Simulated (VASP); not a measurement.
# LaNi2As2: structure and properties in VASP, part 3 of 3

Aim: relax LaNi2As2 with PBEsol + U, compute its properties on that cell and hold them against experiment. The start is a computed cell from the Materials Project.

VASP 6.6.1, plane waves and PAW; the level of theory is named at each step.

Still holding for the runs below: This run allows spin, but its moments start at zero, where symmetry between the spins tends to hold them, which is where the search above led. Its electron count is odd, so without a moment it is a metal by construction. A U on the itinerant d states of such a compound is hard to justify; it moves the bands at the Fermi level.

So far. Step 17 (Volume scan with PBEsol + U, volume scale 1): The run ends at a pressure of 0.01 GPa, with forces up to 0.0017 eV/Å.

**18. Volume scan with PBEsol + U, volume scale 1.02**

INCAR reads:

```
SYSTEM = LaNi2As2
PREC = Accurate
ENCUT = 400
EDIFF = 1E-06
NELM = 150
ISMEAR = 1
SIGMA = 0.2
LREAL = .FALSE.
ALGO = Normal
GGA = PS
NBANDS = 29
ISPIN = 2
MAGMOM = 0 -0 -0 0 0
LDAU = .TRUE.
LDAUTYPE = 2
LDAUL = -1 2 -1
LDAUU = 0 4 0
LDAUJ = 0 0 0
LDAUPRINT = 1
LASPH = .TRUE.
LMAXMIX = 6
AMIX = 0.2
BMIX = 1E-04
AMIX_MAG = 0.8
BMIX_MAG = 1E-04
LORBIT = 11
LWAVE = .FALSE.
LCHARG = .FALSE.
KPAR = 8
ISIF = 2
```

POSCAR reads:

```
LaNi2As2
1.0
   -2.0556997048      2.0556997048      4.9217576106
    2.0556997048     -2.0556997048      4.9217576106
    2.0556997048      2.0556997048     -4.9217576106
La Ni As
1 2 2
Direct
    0.0000000000      0.0000000000      0.0000000000
    0.2500000000      0.7500000000      0.5000000000
    0.7500000000      0.2500000000      0.5000000000
    0.6364133079      0.6364133079      0.0000000000
    0.3635866921      0.3635866921      0.0000000000
```

KPOINTS reads:

```
Automatic mesh
0
Gamma
8 8 8
0 0 0
```

Potentials, in the order of the species: La, Ni and As (PBE family, release 64).

Command:

```
$ mpirun -np 8 vasp_std
```

It took 86 s on 8 MPI ranks of Intel Xeon Platinum 8259CL at 2.50GHz (Skylake/Cascade Lake), shared host; peak memory 3.3 GiB.

The pressure falls from 0.01 to -2.53 GPa.

The run ends at a pressure of -2.53 GPa, with forces up to 0.10 eV/Å.

**19. Volume scan with PBEsol + U, volume scale 1.04**

INCAR is that of step 18.

Changes to POSCAR since step 18:

```diff
@@ -2,5 +2,5 @@
 1.0
-   -2.0556997048      2.0556997048      4.9217576106
-    2.0556997048     -2.0556997048      4.9217576106
-    2.0556997048      2.0556997048     -4.9217576106
+   -2.0690487782      2.0690487782      4.9537179712
+    2.0690487782     -2.0690487782      4.9537179712
+    2.0690487782      2.0690487782     -4.9537179712
 La Ni As
```

KPOINTS is that of step 18.

Command:

```
$ mpirun -np 8 vasp_std
```

The job ended after 90 s (8 MPI ranks; peak memory 3.4 GiB; 12 min of CPU time).

The pressure falls from -2.53 to -4.80 GPa.

The run ends at a pressure of -4.80 GPa, with forces up to 0.19 eV/Å.

**20. Volume scan with PBEsol + U, volume scale 1.06**

A prediction first. A least-squares parabola for the 6 pressures of evenly scaled cells so far, P = -0.01 -135.0 t +330 t² GPa with t = ln(V/V₁) and V₁ the volume at scale 1, gives -6.75 GPa at t = +0.0583.

INCAR is that of step 19.

Changes to POSCAR since step 19:

```diff
@@ -2,5 +2,5 @@
 1.0
-   -2.0690487782      2.0690487782      4.9537179712
-    2.0690487782     -2.0690487782      4.9537179712
-    2.0690487782      2.0690487782     -4.9537179712
+   -2.0822277882      2.0822277882      4.9852711657
+    2.0822277882     -2.0822277882      4.9852711657
+    2.0822277882      2.0822277882     -4.9852711657
 La Ni As
```

KPOINTS is that of step 19.

Command:

```
$ mpirun -np 8 vasp_std
```

Wall time 90 s (8 MPI ranks); peak memory 3.4 GiB.

The pressure falls from -4.80 to -6.82 GPa. The parabola predicted -6.75 GPa, +0.07 GPa off.

**21. The series together**

Times are for 8 MPI ranks of Intel Xeon Platinum 8259CL at 2.50GHz (Skylake/Cascade Lake), shared host. The series side by side:

```csv
no.,volume scale,energy above the lowest point (meV/atom),pressure (GPa),time,memory (GiB)
1,0.94,30.58,9.623,63 s,3.2
2,0.96,13.73,6.034,86 s,3.3
3,0.98,3.8,2.848,89 s,3.3
4,1,0,0.006484,91 s,3.3
5,1.02,1.7,-2.535,86 s,3.3
6,1.04,8.33,-4.804,90 s,3.4
7,1.06,19.27,-6.825,90 s,3.4
```

**22. Fit for PBEsol + U**

This step: Birch-Murnaghan fit, PBEsol, DFT+U (Ni d 4 eV); plane waves and PAW (VASP 6.6.1).

No new run; the numbers come from the runs before.

This step gave:

| Quantity | Value |
| --- | --- |
| pressure derivative of the bulk modulus | 4.745 |
| r.m.s. error of the fit | 8.74e-6 eV/atom |
| minimum inside the sampled range | yes |
| bulk modulus | 132.5 GPa |
| equilibrium volume of the fit | 16.37 Å³/atom |

Energy above the fitted minimum against volume:

```csv
volume (Å³/atom),energy above the fitted minimum (eV/atom)
15.334,0.0307
15.660,0.0138
15.987,0.00387
16.313,7.5e-5
16.639,0.00177
16.965,0.00840
17.292,0.0193
```

The fit over cells of fixed shape and fractional positions puts the volume +0.34 % from the relaxed one. At a finite cutoff and mesh the minimum of the energy and the zero of the stress don't quite coincide, and the relaxation stops at a threshold. The atoms bear forces along the scan, since they were held; freeing them would lower the modulus.

**23. Electric field gradients (PBEsol + U)**

This step: PBEsol, DFT+U (Ni d 4 eV), zero-moment start; plane waves and PAW (La, Ni, As) (VASP 6.6.1).

Field gradients probe how far the charge around each nucleus departs from cubic symmetry; LASPH keeps the non-spherical terms inside the spheres.

Changes to INCAR since step 20:

```diff
@@ -3,3 +3,3 @@
 ENCUT = 400
-EDIFF = 1E-06
+EDIFF = 1E-07
 NELM = 150
@@ -29,2 +29,2 @@
 KPAR = 8
-ISIF = 2
+LEFG = .TRUE.
```

Changes to POSCAR since step 20:

```diff
@@ -2,5 +2,5 @@
 1.0
-   -2.0822277882      2.0822277882      4.9852711657
-    2.0822277882     -2.0822277882      4.9852711657
-    2.0822277882      2.0822277882     -4.9852711657
+   -2.0421749731      2.0421749731      4.8893766889
+    2.0421749731     -2.0421749731      4.8893766889
+    2.0421749731      2.0421749731     -4.8893766889
 La Ni As
```

KPOINTS is that of step 20.

Command:

```
$ mpirun -np 8 vasp_std
```

It took 1.7 min on 8 MPI ranks; peak memory 3.3 GiB.

Numbers from this step:

- SCF cycles: 20
- free energy (TOTEN): -27.57 eV
- energy at zero smearing: -27.58 eV
- Fermi energy: 9.231 eV
- pressure: 0.01316 GPa

Electric field gradients, by row:

```csv
atom,Vxx (V/Å²),Vyy (V/Å²),Vzz (V/Å²),asymmetry
La1,9.408,9.407,-18.82,0
Ni2,-8.329,-8.324,16.65,0
Ni3,-8.329,-8.324,16.65,0
As4,-78.01,-78.01,156,0
As5,-78.01,-78.01,156,0
```

The largest gradient, 156.01 V/Å², sits on As4 and like sites; times the quadrupole moment of a nucleus that has one, it gives the coupling that NMR and NQR see.

**24. Bands along the symmetry lines (PBEsol + U) with a changed input**

Levels along the symmetry lines show where the bands peak and cross; KPOINTS_OPT computes them in the converged potential. Some settings are moved from the usual, to see what they do.

Changes to INCAR since step 23:

```diff
@@ -2,4 +2,4 @@
 PREC = Accurate
-ENCUT = 400
-EDIFF = 1E-07
+ENCUT = 350
+EDIFF = 1E-06
 NELM = 150
@@ -10,3 +10,3 @@
 GGA = PS
-NBANDS = 29
+NBANDS = 38
 ISPIN = 2
@@ -29,2 +29 @@
 KPAR = 8
-LEFG = .TRUE.
```

POSCAR is that of step 23.

KPOINTS reads:

```
Automatic mesh
0
Gamma
3 3 3
0 0 0
```

KPOINTS_OPT reads:

```
Line mode
16
Line-mode
Reciprocal
  0.00000000   0.00000000   0.00000000 GAMMA
  0.50000000  -0.50000000   0.00000000 X

  0.50000000  -0.50000000   0.00000000 X
  0.50000000  -0.50000000   0.08722659 Y

  0.50000000  -0.50000000   0.08722659 Y
  0.29361330  -0.29361330   0.29361330 S

  0.29361330  -0.29361330   0.29361330 S
  0.00000000   0.00000000   0.00000000 GAMMA

  0.00000000   0.00000000   0.00000000 GAMMA
  0.50000000   0.50000000  -0.50000000 Z

  0.50000000   0.50000000  -0.50000000 Z
  0.70638670   0.29361330  -0.29361330 S1

  0.70638670   0.29361330  -0.29361330 S1
  0.50000000   0.00000000   0.00000000 N

  0.50000000   0.00000000   0.00000000 N
  0.75000000  -0.25000000  -0.25000000 P

  0.75000000  -0.25000000  -0.25000000 P
  0.91277341   0.08722659  -0.50000000 Y1

  0.91277341   0.08722659  -0.50000000 Y1
  0.50000000   0.50000000  -0.50000000 Z

  0.50000000  -0.50000000   0.00000000 X
  0.75000000  -0.25000000  -0.25000000 P
```

Command:

```
$ mpirun -np 8 vasp_std
```

It took 2 min on 8 MPI ranks; peak memory 2.5 GiB; 16 min of CPU time.

The run converged; its settings lie outside those of the reference runs, so its numbers are set aside.

Against the sound run on this cell (band structure (PBEsol + U)) the energy at zero smearing moves by -16.6 meV an atom and the pressure by -0.29 GPa.

Settings moved from the usual: ENCUT = 350 and k-mesh = 3×3×3. KPOINTS differs too.

The mesh holds 6 irreducible points against 59. The cutoff falls from 400 to 350 eV, which shrinks the basis; the stress suffers most (Pulay stress), and PAW energies need not rise evenly as the basis shrinks.

**25. Summary of results**

| Quantity | Value |
| --- | --- |
| relaxed volume | 16.31 Å³/atom |
| relaxed conventional cell a, b, c | 4.084, 4.084, 9.779 Å |
| space group after relaxing, within 0.02 Å | I4/mmm (No. 139) |
| moment of the cell | 0 μB |
| band gap | none, a metal |
| DOS at the Fermi level | 1.91 states/eV/cell |
| highest zone-centre mode | 246 cm⁻¹ |
| bulk modulus from the fit | 132 GPa |
| volume from the fit | 16.4 Å³/atom |
| largest field gradient Vzz | 156.01 V/Å² on As4 |

With PBEsol + U, LaNi2As2 relaxes to 16.31 Å³/atom in space group I4/mmm (held by the symmetry of the run), comes out as a metal and has a bulk modulus of 132 GPa at fixed shape and positions, an upper bound. Band structure (PBEsol + U): Of the bands kept, 3 cross the Fermi level on this path. Vibrations at Γ (PBEsol + U): The highest mode in this list at Γ, 246.2 cm⁻¹, has its largest share on As (59 % of the kinetic energy). Spin-orbit coupling is left out, and with elements this heavy it would split and shift bands near the Fermi level. With an odd electron count and no spin the cell is a metal by construction. Modes at Γ alone can't show that the crystal is stable at other wave vectors. In such a metal, moments, volume and the states at the Fermi level hinge on the chosen U. No search among competing phases was made, and a listed structure need not be the one stable at ambient conditions. All values are for a static lattice at zero temperature.

Calculation against experiment:

```
              quantity  measured  PBEsol, DFT+U, zero-moment start
lattice constant c (Å)      9.93                    9.779 (-1.5 %)
```

Measured values from arxiv:2204.07740 (2022).

**Verdict.** The lattice constant c is off by -1.5 %. The magnetic state of these runs (no moments) need not be that of the sample, so the match is not graded. Zero-point motion and thermal expansion are not in the computed lattice constants.

[Lines on the potential files, build, host, timing and source positions are cut from VASP's logs without a mark.]

[Logs are printed without paths, hosts, clocks, repeated set-up lines and the standing remarks that a program may print on its own settings, such as how far it seeks lower states.]

[Hosts, paths, dates, database ids (printed as entryN), source tags and the programs' standing remarks are cut or masked in the printed files.]

[A measured line is paired with the nearest computed mode of its activity, which favours agreement.]

[In band tables of VASP the shares of atoms and orbitals are scaled to a sum of 1 inside the atoms' spheres.]
